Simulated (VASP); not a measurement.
# BaCrF6 (R-3m) in VASP: single point with r2SCAN+U

Aim: the single point of BaCrF6 with r2SCAN+U.

Program: VASP 6.6.1. These are calculated values, not measurements. Logs are shortened: lines on timing, memory, paths and dates and some standing lists are left out, and cuts for length are marked.

### Step 1. The cell of the first run

The structure is trigonal, space group R-3m (No. 166). The conventional cell has a = 7.436 Å, b = 7.436 Å, c = 7.242 Å, α = 90.00°, β = 90.00°, γ = 120.00°. Ba (site symmetry -3m) has 12 F at 2.74 to 3.04 Å and 2 Cr at 3.62 Å within 3.7 Å. F (site symmetry m) has 1 Cr at 1.86 Å and 6 F at 2.55 to 2.76 Å and 1 Ba at 2.74 Å within 2.8 Å. Within 2.5 Å of Cr (site symmetry -3m) lie 6 F at 1.86 Å.

### Step 2. Single point, r2SCAN+U

The input, POSCAR:

```
BaCrF6
1.0
    3.7178408900      2.1464950300      2.4139583700
   -3.7178408900      2.1464950300      2.4139583700
    0.0000000000     -4.2929900700      2.4139583700
Ba F Cr
1 6 1
Direct
    0.5000000000      0.5000000000      0.5000000000
    0.2600000000      0.8970000000      0.2600000000
    0.2600000000      0.2600000000      0.8970000000
    0.8970000000      0.2600000000      0.2600000000
    0.7400000000      0.1030000000      0.7400000000
    0.1030000000      0.7400000000      0.7400000000
    0.7400000000      0.7400000000      0.1030000000
    0.0000000000      0.0000000000      0.0000000000
```

The input, INCAR.step1:

```
SYSTEM = BaCrF6
PREC = Accurate
ENCUT = 660
ISMEAR = -1
SIGMA = 0.039
LREAL = .False.
LASPH = .True.
NELM = 200
LMAXMIX = 4
LDAU = .True.
LDAUTYPE = 2
LDAUL = -1 -1 2
LDAUU = 0 0 6.44
LDAUJ = 0 0 0
NBANDS = 43
GGA = PE
ALGO = Normal
EDIFF = 1E-5
LWAVE = .True.
LCHARG = .False.
GGA_COMPAT = .False.
```

The input, INCAR.step2:

```
SYSTEM = BaCrF6
PREC = Accurate
ENCUT = 660
EDIFF = 1E-6
ISMEAR = -1
SIGMA = 0.039
LREAL = .False.
LASPH = .True.
NELM = 200
ALGO = Normal
ISIF = 2
LWAVE = .False.
LCHARG = .True.
LMAXMIX = 4
LDAU = .True.
LDAUTYPE = 2
LDAUL = -1 -1 2
LDAUU = 0 0 6.44
LDAUJ = 0 0 0
LDAUPRINT = 1
METAGGA = R2SCAN
LMIXTAU = .True.
LELF = .True.
LVHAR = .True.
NBANDS = 43
ISTART = 1
GGA_COMPAT = .False.
```

The input, KPOINTS:

```
regular mesh
0
Gamma
  5 5 5
  0 0 0
```

Potentials or basis: VASP PAW PBE potentials, release 64 (Ba_sv, F, Cr_sv).

Run with:

```sh
cat potpaw_PBE.64/Ba_sv/POTCAR potpaw_PBE.64/F/POTCAR potpaw_PBE.64/Cr_sv/POTCAR > POTCAR
cp INCAR.step1 INCAR
mpirun -np 1 vasp_std > vasp.out
cp INCAR.step2 INCAR
mpirun -np 1 vasp_std > vasp.out
```

OUTCAR:

```text
SYSTEM = BaCrF6
   PREC = Accurate
   ENCUT = 660
   EDIFF = 1E-6
   ISMEAR = -1
   LREAL = .False.
   LASPH = .True.
   NELM = 200
   ISIF = 2
   METAGGA = R2SCAN
   ISTART = 1

 ion  position               nearest neighbor table
   1  0.500  0.500  0.500-   3 2.74   7 2.74   4 2.74   5 2.74   6 2.74   2 2.74   7 3.04   3 3.04
                             6 3.04   5 3.04   2 3.04   4 3.04   8 3.62   8 3.62
   2  0.260  0.897  0.260-   8 1.86   1 2.74   1 3.04
   3  0.260  0.260  0.897-   8 1.86   1 2.74   1 3.04
   4  0.897  0.260  0.260-   8 1.86   1 2.74   1 3.04
   5  0.740  0.103  0.740-   8 1.86   1 2.74   1 3.04
   6  0.103  0.740  0.740-   8 1.86   1 2.74   1 3.04
   7  0.740  0.740  0.103-   8 1.86   1 2.74   1 3.04
   8  0.000  0.000  0.000-   3 1.86   7 1.86   4 1.86   5 1.86   6 1.86   2 1.86   1 3.62   1 3.62

  LATTYP: Found a trigonal (rhomboedric) cell.
 ALAT       =     4.9251354046
 COS(alpha) =    -0.1396582981

  Lattice vectors:

 A1 = (   3.7178408900,   2.1464950300,   2.4139583700)
 A2 = (  -3.7178408900,   2.1464950300,   2.4139583700)
 A3 = (   0.0000000000,  -4.2929900700,   2.4139583700)

Analysis of symmetry for initial positions (statically):
=====================================================================
 Subroutine PRICEL returns:
 Original cell was already a primitive cell.

 Routine SETGRP: Setting up the symmetry group for a
 trigonal (rhombohedral) supercell.

 Subroutine GETGRP returns: Found 12 space group operations
 (whereof 12 operations were pure point group operations)
 out of a pool of 12 trial point group operations.

The static configuration has the point symmetry D_3d.

Analysis of symmetry for dynamics (positions and initial velocities):
=====================================================================
 Subroutine PRICEL returns:
 Original cell was already a primitive cell.

 Routine SETGRP: Setting up the symmetry group for a
 trigonal (rhombohedral) supercell.

 Subroutine GETGRP returns: Found 12 space group operations
 (whereof 12 operations were pure point group operations)
 out of a pool of 12 trial point group operations.

The dynamic configuration has the point symmetry D_3d.

 Subroutine INISYM returns: Found 12 space group operations
 (whereof 12 operations are pure point group operations),
 and found     1 'primitive' translations

----------------------------------------------------------------------------------------

                                     Primitive cell

  volume of cell :     115.5851

  direct lattice vectors                    reciprocal lattice vectors
     3.717840890  2.146495030  2.413958370     0.134486659  0.077645960  0.138085784
    -3.717840890  2.146495030  2.413958370    -0.134486659  0.077645960  0.138085784
     0.000000000 -4.292990070  2.413958370     0.000000000 -0.155291919  0.138085783

  length of vectors
     4.925137238  4.925137238  4.925135405     0.207805775  0.207805775  0.207805832

  position of ions in fractional coordinates (direct lattice)
     0.500000000  0.500000000  0.500000000
     0.260000000  0.897000000  0.260000000
     0.260000000  0.260000000  0.897000000
     0.897000000  0.260000000  0.260000000
     0.740000000  0.103000000  0.740000000
     0.103000000  0.740000000  0.740000000
     0.740000000  0.740000000  0.103000000
     0.000000000  0.000000000  0.000000000

  ion indices of the primitive-cell ions
   primitive index   ion index
                 1           1
                 2           2
                 3           3
                 4           4
                 5           5
                 6           6
                 7           7
[... 60 lines left out ...]
   ICHARG =      0    charge: 1-file 2-atom 10-const
   ISPIN  =      1    spin polarized calculation?
   LNONCOLLINEAR =      F non collinear calculations
   LSORBIT =      F    spin-orbit coupling
   LASPH  =      T    aspherical Exc in radial PAW
   ENCUT  =  660.0 eV  48.51 Ry    6.96 a.u.  10.32 10.32 10.32*2*pi/ulx,y,z
   NELM   =    200;   NELMIN=  2; NELMDL=  0     # of ELM steps
   EDIFF  = 0.1E-05   stopping-criterion for ELM
   LREAL  =      F    real-space projection
   EDIFFG = 0.1E-04   stopping-criterion for IOM
   NSW    =      0    number of steps for IOM
   IBRION =     -1    ionic relax: 0-MD 1-quasi-New 2-CG
   NFREE  =      0    steps in history (QN), initial steepest desc. (CG)
   ISIF   =      2    stress and relaxation
   ISYM   =      2    0-nonsym 1-usesym 2-fastsym
   POTIM  = 0.5000    time-step for ionic-motion
   TEBEG  =    0.0;   TEEND  =   0.0 temperature during run
   PSTRESS=    0.0 pullay stress
   NELECT =      66.0000    total number of electrons
   NUPDOWN=      -1.0000    fix difference up-down
   EMIN   =  10.00;   EMAX   =-10.00  energy-range for DOS
   EFERMI =   0.00;   METHOD = LEGACY
   ISMEAR =    -1;   SIGMA  =   0.04  broadening in eV -4-tet -1-fermi 0-gaus
   EFERMI_NEDOS =   21; number of points for ismear=-14 and -15
   IALGO  =     38    algorithm
   IMIX   =      4    mixing-type and parameters
     AMIX     =   0.40;   BMIX     =  1.00
     AMIX_MAG =   1.60;   BMIX_MAG =  1.00
  volume/ion in A,a.u.               =      14.45        97.50
  Fermi-wavevector in a.u.,A,eV,Ry     =   1.358174  2.566578 25.097823  1.844638
  Thomas-Fermi vector in A             =   2.485030
   LORBIT       =      0    0 simple, 1 ext, 2 COOP (PROOUT), +10 PAW based schemes
 LDA+U is selected, type is set to LDAUTYPE =  2
   angular momentum for each species LDAUL =    -1   -1    2
   U (eV)           for each species LDAUU =   0.0  0.0  6.4
   J (eV)           for each species LDAUJ =   0.0  0.0  0.0
   METAGGA = R2SCAN    functional components
   LHFCALC =     F    Hartree Fock is set to
   AEXX    =    0.0000 exact exchange contribution
   IVDW    =     0    specifies the selected vdW correction
   LEPSILON=     F    determine dielectric tensor
   LRPA    =     F    only Hartree local field effects (RPA)
 non-spin polarized calculation
  energy-cutoff  :      660.00
  volume of cell :      115.59
 maximum number of plane-waves:      4468
 NGX is ok and might be reduce to    42
   NGX = 21   NGY = 21   NGZ = 21

atom =   8  type =  3  l = 2

 onsite density matrix

spin component  1

  0.1739  0.0000  0.0000 -0.0687 -0.0000
  0.0000  0.1448  0.0000  0.0000 -0.0687
  0.0000  0.0000  0.9300  0.0000 -0.0000
 -0.0687  0.0000  0.0000  0.1448  0.0000
 -0.0000 -0.0687 -0.0000  0.0000  0.1739

spin component  2

  0.1739  0.0000  0.0000 -0.0687 -0.0000
  0.0000  0.1448  0.0000  0.0000 -0.0687
  0.0000  0.0000  0.9300  0.0000 -0.0000
 -0.0687  0.0000  0.0000  0.1448  0.0000
 -0.0000 -0.0687 -0.0000  0.0000  0.1739

 occupancies and eigenvectors

  o =  0.0891  v =  0.0000  0.7769  0.0000  0.0000  0.6296  0.0000  0.0000  0.0000  0.0000  0.0000      0.0000  0.0000  0.0000  0.0000  0.0000  0.0000  0.0000  0.0000  0.0000  0.0000
  o =  0.0891  v =  0.0000  0.0000  0.0000  0.0000  0.0000  0.0000  0.7769  0.0000  0.0000  0.6296      0.0000  0.0000  0.0000  0.0000  0.0000  0.0000  0.0000  0.0000  0.0000  0.0000
  o =  0.0891  v =  0.0000  0.0000  0.0000  0.0000  0.0000 -0.6296  0.0000  0.0000 -0.7769 -0.0000      0.0000  0.0000  0.0000  0.0000  0.0000  0.0000  0.0000  0.0000  0.0000  0.0000
  o =  0.0891  v = -0.6296  0.0000  0.0000 -0.7769 -0.0000  0.0000  0.0000  0.0000  0.0000  0.0000      0.0000  0.0000  0.0000  0.0000  0.0000  0.0000  0.0000  0.0000  0.0000  0.0000
  o =  0.2295  v =  0.0000  0.0000  0.0000  0.0000  0.0000  0.0000  0.6296 -0.0000 -0.0000 -0.7769      0.0000  0.0000  0.0000  0.0000  0.0000  0.0000  0.0000  0.0000  0.0000  0.0000
  o =  0.2295  v =  0.0000  0.6296 -0.0000 -0.0000 -0.7769  0.0000  0.0000  0.0000  0.0000  0.0000      0.0000  0.0000  0.0000  0.0000  0.0000  0.0000  0.0000  0.0000  0.0000  0.0000
  o =  0.2295  v = -0.7769  0.0000 -0.0000  0.6296  0.0000  0.0000  0.0000  0.0000  0.0000  0.0000      0.0000  0.0000  0.0000  0.0000  0.0000  0.0000  0.0000  0.0000  0.0000  0.0000
  o =  0.2295  v =  0.0000  0.0000  0.0000  0.0000  0.0000 -0.7769  0.0000 -0.0000  0.6296  0.0000      0.0000  0.0000  0.0000  0.0000  0.0000  0.0000  0.0000  0.0000  0.0000  0.0000
  o =  0.9300  v =  0.0000 -0.0000 -1.0000 -0.0000  0.0000  0.0000  0.0000  0.0000  0.0000  0.0000      0.0000  0.0000  0.0000  0.0000  0.0000  0.0000  0.0000  0.0000  0.0000  0.0000
  o =  0.9300  v =  0.0000  0.0000  0.0000  0.0000  0.0000  0.0000 -0.0000 -1.0000 -0.0000  0.0000      0.0000  0.0000  0.0000  0.0000  0.0000  0.0000  0.0000  0.0000  0.0000  0.0000

 number of electron      65.9999994 magnetization

 Free energy of the ion-electron system (eV)
  ---------------------------------------------------
  ext. energy  EPLUGINS =         0.00000000
  ---------------------------------------------------
  free energy    TOTEN  =       -80.95076121 eV

  energy without entropy =      -80.95076121  energy(sigma->0) =      -80.95076121

 E-fermi :  -0.1309     XC(G=0): -10.0174

 val. band max:       -1.1492241826   @ k =   0.4000  -0.0000   0.0000
 cond. band min:       1.8503175406   @ k =   0.0000   0.0000   0.0000
 fundamental gap:      2.9995417231
 Fermi energy:        -0.1308689024

 k-point     1 :       0.0000    0.0000    0.0000
  band No.  band energies     occupation
      1     -76.3847      2.00000
      2     -47.0302      2.00000
      3     -47.0302      2.00000
      4     -45.1894      2.00000
      5     -25.6854      2.00000
      6     -23.4993      2.00000
[... 863 lines left out ...]
     42       9.4863      0.00000
     43      11.5749      0.00000

------------------------ aborting loop because EDIFF is reached ----------------------------------------

  FORCE on cell =-STRESS in cart. coord.  units (eV):
  Direction    XX          YY          ZZ          XY          YZ          ZX
  --------------------------------------------------------------------------------------
  -------------------------------------------------------------------------------------
  Total       -3.1389521     -3.1389480     -1.5636072      0.0000000      0.0000000     -0.0000000
  in kB      -43.5104484    -43.5103914    -21.6738729      0.0000000      0.0000000     -0.0000000
  external PRESSURE =     -36.2315709 kB  Pullay stress =       0.0000000 kB

 VOLUME and BASIS-vectors are now :
 -----------------------------------------------------------------------------
  energy-cutoff  :      660.00
  volume of cell :      115.59
      direct lattice vectors                 reciprocal lattice vectors
     3.717840890  2.146495030  2.413958370     0.134486659  0.077645960  0.138085784
    -3.717840890  2.146495030  2.413958370    -0.134486659  0.077645960  0.138085784
     0.000000000 -4.292990070  2.413958370     0.000000000 -0.155291919  0.138085783

 POSITION                                       TOTAL-FORCE (eV/Angst)
 -----------------------------------------------------------------------------------
      0.00000     -0.00000      3.62094         0.000000     -0.000000     -0.000000
     -2.36826      1.36732      3.42058        -0.584181      0.337277      0.096834
      0.00000     -2.73463      3.42058         0.000000     -0.674554      0.096834
      2.36826      1.36732      3.42058         0.584181      0.337277      0.096834
      2.36826     -1.36732      3.82130         0.584181     -0.337277     -0.096834
     -2.36826     -1.36732      3.82130        -0.584181     -0.337277     -0.096834
      0.00000      2.73463      3.82130         0.000000      0.674554     -0.096834
      0.00000      0.00000      0.00000         0.000000     -0.000000     -0.000000
 -----------------------------------------------------------------------------------
    total drift:                               -0.000000      0.000000     -0.000000

  FREE ENERGIE OF THE ION-ELECTRON SYSTEM (eV)
  ---------------------------------------------------
  free  energy   TOTEN  =       -80.9507612142 eV

  energy  without entropy=      -80.9507612142  energy(sigma->0) =      -80.95076121
```

Wall time 5.3 min (1 thread of Intel Xeon 6975P-C (Granite Rapids), shared host); peak memory 0.35 GiB.

What came out:

```yaml
Free_energy: -80.9508 eV
Pressure: -3.6 GPa
Largest_force: 0.681 eV/Å
Band_gap_on_the_k_mesh: 3.00 eV (least direct gap 3.04 eV)
```

Forces on the atoms (eV/Å):
```
Ba   0.000  0.000  0.000
F   -0.584  0.337  0.097
F    0.000 -0.675  0.097
F    0.584  0.337  0.097
F    0.584 -0.337 -0.097
F   -0.584 -0.337 -0.097
F    0.000  0.675 -0.097
Cr   0.000  0.000  0.000
```

Eigenvalues of the final occupation matrices:
```
    site  spin  trace               eigenvalues
site 8 d     1   1.57  0.09 0.09 0.23 0.23 0.93
site 8 d     2   1.57  0.09 0.09 0.23 0.23 0.93
```

Caveat: the cell stands under tension; the PAW data sets were made with another functional, which shifts forces and pressure a little; spin-orbit coupling is left out, which moves the levels of the heavy elements; the run has no spin polarisation. Spin polarisation is off, so any magnetic state and its effect on volume and gap are missing.
